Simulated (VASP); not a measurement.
# Rb2PdC2 (P-3m1) in VASP: notebook

The runs below take Rb2PdC2 through single point, with r2SCAN.

All numbers are computed with VASP 6.6.1; they aren't measurements. Logs are shortened: lines on timing, memory, paths and dates and some standing lists are left out, and cuts for length are marked.

## Step 1: The cell of the first run

It takes space group P-3m1 (No. 164, trigonal). Conventional cell: a = 5.078 Å, b = 5.078 Å, c = 5.215 Å, α = 90.00°, β = 90.00°, γ = 120.00°. Within 3.9 Å of Rb (site symmetry 3m) lie 6 C at 2.97 to 3.41 Å and 3 Pd at 3.29 Å and 3 Rb at 3.69 Å. Within 2.6 Å of Pd (site symmetry -3m) lie 2 C at 1.98 Å. Within 1.7 Å of C (site symmetry 3m) lie 1 C at 1.25 Å.

## Step 2: Single point, r2SCAN (23.29 Å³/atom)

Contents of POSCAR:

```
Rb2PdC2
1.0
    5.0776000943      0.0000000000      0.0000000000
   -2.5388000472      4.3973306719      0.0000000000
    0.0000000000      0.0000000000      5.2147707952
Rb Pd C
2 1 2
Direct
    0.3333333333      0.6666666667      0.2850761811
    0.6666666667      0.3333333333      0.7149238189
    0.0000000000      0.0000000000      0.0000000000
    0.0000000000      0.0000000000      0.3798228606
    0.0000000000      0.0000000000      0.6201771394
```

Contents of INCAR.step1:

```
SYSTEM = Rb2PdC2
PREC = Accurate
ENCUT = 770
ISMEAR = 0
SIGMA = 0.02
LREAL = .FALSE.
LASPH = .TRUE.
NELM = 120
NBANDS = 30
GGA = PE
ALGO = Normal
EDIFF = 1E-5
LWAVE = .TRUE.
LCHARG = .FALSE.
GGA_COMPAT = .FALSE.
```

Contents of INCAR.step2:

```
SYSTEM = Rb2PdC2
PREC = Accurate
ENCUT = 770
EDIFF = 1E-6
ISMEAR = 0
SIGMA = 0.02
LREAL = .FALSE.
LASPH = .TRUE.
NELM = 120
ALGO = Normal
ISIF = 2
LWAVE = .FALSE.
LCHARG = .TRUE.
METAGGA = R2SCAN
LMIXTAU = .TRUE.
LELF = .TRUE.
LVHAR = .TRUE.
NBANDS = 30
ISTART = 1
GGA_COMPAT = .FALSE.
```

Contents of KPOINTS:

```
regular mesh
0
G
  6 6 6
  0 0 0
```

Potentials or basis: VASP PAW PBE potentials, release 64 (Rb_sv, Pd_sv_GW, C).

On the command line:

```sh
$ cat potpaw_PBE.64/Rb_sv/POTCAR potpaw_PBE.64/Pd_sv_GW/POTCAR potpaw_PBE.64/C/POTCAR > POTCAR
$ cp INCAR.step1 INCAR
$ mpirun -np 1 vasp_std > vasp.out
$ cp INCAR.step2 INCAR
$ mpirun -np 1 vasp_std > vasp.out
```

OUTCAR:

```text
SYSTEM = Rb2PdC2
   PREC = Accurate
   ENCUT = 770
   EDIFF = 1E-6
   ISMEAR = 0
   LREAL = .FALSE.
   LASPH = .TRUE.
   NELM = 120
   ISIF = 2
   METAGGA = R2SCAN
   ISTART = 1

 ion  position               nearest neighbor table
   1  0.333  0.667  0.285-   4 2.97   4 2.97   4 2.97   3 3.29   3 3.29   3 3.29   5 3.41   5 3.41
                             5 3.41   2 3.69   2 3.69   2 3.69   2 4.18   2 4.18   2 4.18
   2  0.667  0.333  0.715-   5 2.97   5 2.97   5 2.97   3 3.29   3 3.29   3 3.29   4 3.41   4 3.41
                             4 3.41   1 3.69   1 3.69   1 3.69   1 4.18   1 4.18   1 4.18
   3  0.000  0.000  0.000-   4 1.98   5 1.98   1 3.29   2 3.29   2 3.29   1 3.29   2 3.29   1 3.29

   4  0.000  0.000  0.380-   5 1.25   3 1.98   1 2.97   1 2.97   1 2.97   2 3.41   2 3.41   2 3.41

   5  0.000  0.000  0.620-   4 1.25   3 1.98   2 2.97   2 2.97   2 2.97   1 3.41   1 3.41   1 3.41

  LATTYP: Found a hexagonal cell.
 ALAT       =     5.0776000943
 C/A-ratio  =     1.0270148689

  Lattice vectors:

 A1 = (   5.0776000943,   0.0000000000,   0.0000000000)
 A2 = (  -2.5388000472,   4.3973306719,   0.0000000000)
 A3 = (   0.0000000000,   0.0000000000,   5.2147707952)

Analysis of symmetry for initial positions (statically):
=====================================================================
 Subroutine PRICEL returns:
 Original cell was already a primitive cell.

 Routine SETGRP: Setting up the symmetry group for a
 hexagonal supercell.

 Subroutine GETGRP returns: Found 12 space group operations
 (whereof 12 operations were pure point group operations)
 out of a pool of 24 trial point group operations.

The static configuration has the point symmetry D_3d.

Analysis of symmetry for dynamics (positions and initial velocities):
=====================================================================
 Subroutine PRICEL returns:
 Original cell was already a primitive cell.

 Routine SETGRP: Setting up the symmetry group for a
 hexagonal supercell.

 Subroutine GETGRP returns: Found 12 space group operations
 (whereof 12 operations were pure point group operations)
 out of a pool of 24 trial point group operations.

The dynamic configuration has the point symmetry D_3d.

 Subroutine INISYM returns: Found 12 space group operations
 (whereof 12 operations are pure point group operations),
 and found     1 'primitive' translations

----------------------------------------------------------------------------------------

                                     Primitive cell

  volume of cell :     116.4348

  direct lattice vectors                    reciprocal lattice vectors
     5.077600094  0.000000000  0.000000000     0.196943434  0.113705345  0.000000000
    -2.538800047  4.397330672  0.000000000     0.000000000  0.227410689  0.000000000
     0.000000000  0.000000000  5.214770795     0.000000000  0.000000000  0.191762982

  length of vectors
     5.077600094  5.077600094  5.214770795     0.227410689  0.227410689  0.191762982

  position of ions in fractional coordinates (direct lattice)
     0.333333333  0.666666667  0.285076181
     0.666666667  0.333333333  0.714923819
     0.000000000  0.000000000  0.000000000
     0.000000000  0.000000000  0.379822861
     0.000000000  0.000000000  0.620177139

  ion indices of the primitive-cell ions
   primitive index   ion index
                 1           1
                 2           2
                 3           3
                 4           4
                 5           5

----------------------------------------------------------------------------------------

 KPOINTS: regular mesh

Automatic generation of k-mesh.
 Grid dimensions read from file:
 generate k-points for:    6    6    6

 Generating k-lattice:

  Cartesian coordinates                     Fractional coordinates (reciprocal lattice)
     0.032823906  0.018950891  0.000000000     0.166666667  0.000000000  0.000000000
     0.000000000  0.037901782  0.000000000     0.000000000  0.166666667  0.000000000
     0.000000000  0.000000000  0.031960497     0.000000000  0.000000000  0.166666667

  Length of vectors
     0.037901782  0.037901782  0.031960497

  Shift w.r.t. Gamma in fractional coordinates (k-lattice)
     0.000000000  0.000000000  0.000000000

 Subroutine IBZKPT returns following result:
 ===========================================

 Found     34 irreducible k-points:

 Following reciprocal coordinates:
            Coordinates               Weight
  0.000000  0.000000  0.000000      1.000000
  0.166667  0.000000  0.000000      6.000000
  0.333333  0.000000  0.000000      6.000000
  0.500000  0.000000  0.000000      3.000000
  0.166667  0.166667  0.000000      6.000000
  0.333333  0.166667  0.000000     12.000000
[... 16 lines left out ...]
  0.500000  0.000000  0.333333      6.000000
  0.166667  0.166667  0.333333     12.000000
 [... further k-points ...]
   k-points           NKPTS =     34   k-points in BZ     NKDIM =     34   number of bands    NBANDS=     30
   number of dos      NEDOS =    301   number of ions     NIONS =      5
   total plane-waves  NPLWV = 110592
   dimension x,y,z NGX =    48 NGY =   48 NGZ =   48
   dimension x,y,z NGXF=    96 NGYF=   96 NGZF=   96
   ions per type =               2   1   2
   NGX,Y,Z   is equivalent  to a cutoff of  15.72, 15.72, 15.30 a.u.
   NGXF,Y,Z  is equivalent  to a cutoff of  31.43, 31.43, 30.60 a.u.
 SYSTEM =  Rb2PdC2
   PREC   = accura    normal or accurate (medium, high low for compatibility)
   ISTART =      1    job   : 0-new  1-cont  2-samecut
   ICHARG =      0    charge: 1-file 2-atom 10-const
   ISPIN  =      1    spin polarized calculation?
   LNONCOLLINEAR =      F non collinear calculations
   LSORBIT =      F    spin-orbit coupling
   LASPH  =      T    aspherical Exc in radial PAW
   ENCUT  =  770.0 eV  56.59 Ry    7.52 a.u.  11.49 11.49 11.80*2*pi/ulx,y,z
   NELM   =    120;   NELMIN=  2; NELMDL=  0     # of ELM steps
   EDIFF  = 0.1E-05   stopping-criterion for ELM
   LREAL  =      F    real-space projection
   EDIFFG = 0.1E-04   stopping-criterion for IOM
   NSW    =      0    number of steps for IOM
   IBRION =     -1    ionic relax: 0-MD 1-quasi-New 2-CG
   NFREE  =      0    steps in history (QN), initial steepest desc. (CG)
   ISIF   =      2    stress and relaxation
   ISYM   =      2    0-nonsym 1-usesym 2-fastsym
   POTIM  = 0.5000    time-step for ionic-motion
   TEBEG  =    0.0;   TEEND  =   0.0 temperature during run
   PSTRESS=    0.0 pullay stress
   NELECT =      44.0000    total number of electrons
   NUPDOWN=      -1.0000    fix difference up-down
   EMIN   =  10.00;   EMAX   =-10.00  energy-range for DOS
   EFERMI =   0.00;   METHOD = LEGACY
   ISMEAR =     0;   SIGMA  =   0.02  broadening in eV -4-tet -1-fermi 0-gaus
   EFERMI_NEDOS =   21; number of points for ismear=-14 and -15
   IALGO  =     38    algorithm
   IMIX   =      4    mixing-type and parameters
     AMIX     =   0.40;   BMIX     =  1.00
     AMIX_MAG =   1.60;   BMIX_MAG =  1.00
  volume/ion in A,a.u.               =      23.29       157.15
  Fermi-wavevector in a.u.,A,eV,Ry     =   1.183581  2.236644 19.059922  1.400865
  Thomas-Fermi vector in A             =   2.319813
   LORBIT       =      0    0 simple, 1 ext, 2 COOP (PROOUT), +10 PAW based schemes
   METAGGA = R2SCAN    functional components
   LHFCALC =     F    Hartree Fock is set to
   AEXX    =    0.0000 exact exchange contribution
   IVDW    =     0    specifies the selected vdW correction
   LEPSILON=     F    determine dielectric tensor
   LRPA    =     F    only Hartree local field effects (RPA)
 non-spin polarized calculation
 Gauss-broadening in eV      SIGMA  =   0.02
  energy-cutoff  :      770.00
  volume of cell :      116.43
 maximum number of plane-waves:      5694
 NGX is ok and might be reduce to    48
   NGX = 23   NGY = 23   NGZ = 23

 number of electron      44.0000004 magnetization

 Free energy of the ion-electron system (eV)
  ---------------------------------------------------
  ext. energy  EPLUGINS =         0.00000000
  ---------------------------------------------------
  free energy    TOTEN  =       -69.23408118 eV

  energy without entropy =      -69.23408118  energy(sigma->0) =      -69.23408118

 E-fermi :   1.7672     XC(G=0):  -9.2260

 val. band max:        1.5533533033   @ k =   0.5000   0.0000   0.5000
 cond. band min:       3.4239822502   @ k =   0.5000   0.0000   0.5000
 fundamental gap:      1.8706289468
 Fermi energy:         1.7671691205

 k-point     1 :       0.0000    0.0000    0.0000
  band No.  band energies     occupation
      1     -83.9346      2.00000
      2     -49.1300      2.00000
      3     -48.7184      2.00000
      4     -48.7184      2.00000
      5     -26.0529      2.00000
      6     -25.9203      2.00000
[... 22 lines left out ...]
     29       8.3690      0.00000
     30       8.3690      0.00000

 k-point     2 :       0.1667    0.0000    0.0000
  band No.  band energies     occupation
      1     -83.9346      2.00000
      2     -49.1300      2.00000
      3     -48.7184      2.00000
      4     -48.7184      2.00000
      5     -26.0438      2.00000
      6     -25.9273      2.00000
[... 22 lines left out ...]
     29       8.6888      0.00000
     30       9.2067      0.00000

 k-point     3 :       0.3333    0.0000    0.0000
  band No.  band energies     occupation
      1     -83.9346      2.00000
      2     -49.1300      2.00000
      3     -48.7184      2.00000
      4     -48.7184      2.00000
      5     -26.0212      2.00000
      6     -25.9458      2.00000
[... 22 lines left out ...]
     29       8.7363      0.00000
     30       9.1515      0.00000

 k-point     4 :       0.5000    0.0000    0.0000
  band No.  band energies     occupation
      1     -83.9346      2.00000
      2     -49.1300      2.00000
      3     -48.7184      2.00000
      4     -48.7184      2.00000
      5     -26.0036      2.00000
      6     -25.9612      2.00000
[... 22 lines left out ...]
     29       8.7108      0.00000
     30       8.9816      0.00000

 k-point     5 :       0.1667    0.1667    0.0000
  band No.  band energies     occupation
      1     -83.9346      2.00000
      2     -49.1300      2.00000
      3     -48.7184      2.00000
      4     -48.7184      2.00000
      5     -26.0278      2.00000
      6     -25.9402      2.00000
[... 22 lines left out ...]
     29       8.6473      0.00000
     30       8.7444      0.00000
[... 526 lines left out ...]
     29       8.0641      0.00000
     30       8.9678      0.00000

 k-point    22 :       0.0000    0.3333    0.3333
  band No.  band energies     occupation
      1     -83.9346      2.00000
      2     -49.1300      2.00000
      3     -48.7184      2.00000
      4     -48.7184      2.00000
      5     -26.0105      2.00000
      6     -25.9552      2.00000
[... 22 lines left out ...]
     29       8.4537      0.00000
     30       8.6097      0.00000

 k-point    23 :       0.5000    0.0000    0.3333
  band No.  band energies     occupation
      1     -83.9346      2.00000
      2     -49.1300      2.00000
      3     -48.7184      2.00000
      4     -48.7184      2.00000
      5     -25.9975      2.00000
      6     -25.9660      2.00000
[... 22 lines left out ...]
     29       8.4398      0.00000
     30       8.6158      0.00000

 k-point    24 :       0.1667    0.1667    0.3333
  band No.  band energies     occupation
      1     -83.9346      2.00000
      2     -49.1300      2.00000
      3     -48.7184      2.00000
      4     -48.7184      2.00000
      5     -26.0152      2.00000
      6     -25.9516      2.00000
[... 22 lines left out ...]
     29       8.2474      0.00000
     30       8.8422      0.00000

 [... further k-points ...]

------------------------ aborting loop because EDIFF is reached ----------------------------------------

  FORCE on cell =-STRESS in cart. coord.  units (eV):
  Direction    XX          YY          ZZ          XY          YZ          ZX
  --------------------------------------------------------------------------------------
  -------------------------------------------------------------------------------------
  Total        3.3214723      3.3214723      3.3947721     -0.0000000      0.0000000      0.0000000
  in kB       45.7044378     45.7044378     46.7130645     -0.0000000      0.0000000      0.0000000
  external PRESSURE =      46.0406467 kB  Pullay stress =       0.0000000 kB

 VOLUME and BASIS-vectors are now :
 -----------------------------------------------------------------------------
  energy-cutoff  :      770.00
  volume of cell :      116.43
      direct lattice vectors                 reciprocal lattice vectors
     5.077600094  0.000000000  0.000000000     0.196943434  0.113705345  0.000000000
    -2.538800047  4.397330672  0.000000000     0.000000000  0.227410689  0.000000000
     0.000000000  0.000000000  5.214770795     0.000000000  0.000000000  0.191762982

 POSITION                                       TOTAL-FORCE (eV/Angst)
 -----------------------------------------------------------------------------------
     -0.00000      2.93155      1.48661        -0.000000      0.000000      0.000480
      2.53880      1.46578      3.72816         0.000000     -0.000000     -0.000480
      0.00000      0.00000      0.00000         0.000000      0.000000      0.000000
      0.00000      0.00000      1.98069         0.000000      0.000000     -0.165871
      0.00000      0.00000      3.23408         0.000000     -0.000000      0.165871
 -----------------------------------------------------------------------------------
    total drift:                                0.000000     -0.000000     -0.000000

  FREE ENERGIE OF THE ION-ELECTRON SYSTEM (eV)
  ---------------------------------------------------
  free  energy   TOTEN  =       -69.2340811790 eV

  energy  without entropy=      -69.2340811790  energy(sigma->0) =      -69.23408118
```

Run time: 12 min. Hardware: 1 thread of Intel Xeon Platinum 8259CL at 2.50GHz (Skylake/Cascade Lake), shared host; peak memory 0.53 GiB.

Results:

- Free energy: -69.2341 eV
- Pressure: 4.6 GPa
- Largest force: 0.166 eV/Å
- Band gap on the k mesh: 1.87 eV

Forces in eV/Å, atoms in the order of the input:
```
Rb   0.000  0.000  0.000
Rb   0.000  0.000  0.000
Pd   0.000  0.000  0.000
C    0.000  0.000 -0.166
C    0.000  0.000  0.166
```

Caveat: the cell stands under pressure; the PAW data sets were made with another functional, which shifts forces and pressure a little. A k mesh can miss the band edges.

## Step 3: Single point, r2SCAN (28.05 Å³/atom)

This run uses another cell than the first one, of 28.05 Å³/atom.

Contents of POSCAR:

```
Rb2PdC2
1.0
    5.5327966331      0.0000000000      0.0000000000
   -2.7663983166      4.7915424382      0.0000000000
    0.0000000000      0.0000000000      5.2903683695
Rb Pd C
2 1 2
Direct
    0.3333333333      0.6666666667      0.2819432918
    0.6666666667      0.3333333333      0.7180567082
    0.0000000000      0.0000000000      0.0000000000
    0.0000000000      0.0000000000      0.3803843542
    0.0000000000      0.0000000000      0.6196156458
```

Contents of INCAR.step1:

```
SYSTEM = Rb2PdC2
  PREC = Accurate
  ENCUT = 770
  ISMEAR = 0
  SIGMA = 0.02
  LREAL = .False.
  LASPH = .True.
  NELM = 120
  NBANDS = 30
  GGA = PE
  ALGO = Normal
  EDIFF = 1E-5
  LWAVE = .True.
  LCHARG = .False.
  GGA_COMPAT = .False.
```

Contents of INCAR.step2:

```
SYSTEM = Rb2PdC2
  PREC = Accurate
  ENCUT = 770
  EDIFF = 1E-6
  ISMEAR = 0
  SIGMA = 0.02
  LREAL = .False.
  LASPH = .True.
  NELM = 120
  ALGO = Normal
  ISIF = 2
  LWAVE = .False.
  LCHARG = .False.
  METAGGA = R2SCAN
  LMIXTAU = .True.
  NBANDS = 30
  ISTART = 1
  GGA_COMPAT = .False.
```

Contents of KPOINTS:

```
regular mesh
0
Gamma
  6 6 6
  0 0 0
```

Potentials or basis: VASP PAW PBE potentials, release 64 (Rb_sv, Pd_sv_GW, C).

On the command line:

```sh
$ cat potpaw_PBE.64/Rb_sv/POTCAR potpaw_PBE.64/Pd_sv_GW/POTCAR potpaw_PBE.64/C/POTCAR > POTCAR
$ cp INCAR.step1 INCAR
$ mpirun -np 1 vasp_std > vasp.out
$ cp INCAR.step2 INCAR
$ mpirun -np 1 vasp_std > vasp.out
```

Wall time 11 min (1 thread of Intel Xeon 6975P-C (Granite Rapids), shared host); peak memory 0.59 GiB.

The run converged. Its results:

```
Free energy            : -69.4078 eV
Pressure               : -1.3 GPa
Largest force          : 0.160 eV/Å
Band gap on the k mesh : 1.66 eV
```

Forces in eV/Å, atoms in the order of the input:
```
Rb   0.000  0.000  0.002
Rb   0.000  0.000 -0.002
Pd   0.000  0.000  0.000
C    0.000  0.000 -0.160
C    0.000  0.000  0.160
```

Stress tensor (GPa, compression positive):
```
-1.36  0.00  0.00
 0.00 -1.36  0.00
 0.00  0.00 -1.25
```

Levels at points of the mesh, in eV from the valence-band top:
```
           k point  band 20  band 21  band 22  band 23  band 24  band 25
(0.00, 0.00, 0.00)    -1.37    -1.18    -1.18     3.66     3.76     5.25
(0.50, 0.00, 0.00)    -1.25    -1.15    -0.58     2.37     3.26     4.46
(0.00, 0.00, 0.50)    -1.19     0.00     0.00     2.52     2.52     3.73
(0.50, 0.00, 0.50)    -0.86     0.00     0.00     1.66     2.85     4.64
```

Caveat: the PAW data sets were made with another functional, which shifts forces and pressure a little. A k mesh can miss the band edges.

(Part 1 of 2 ends here.)
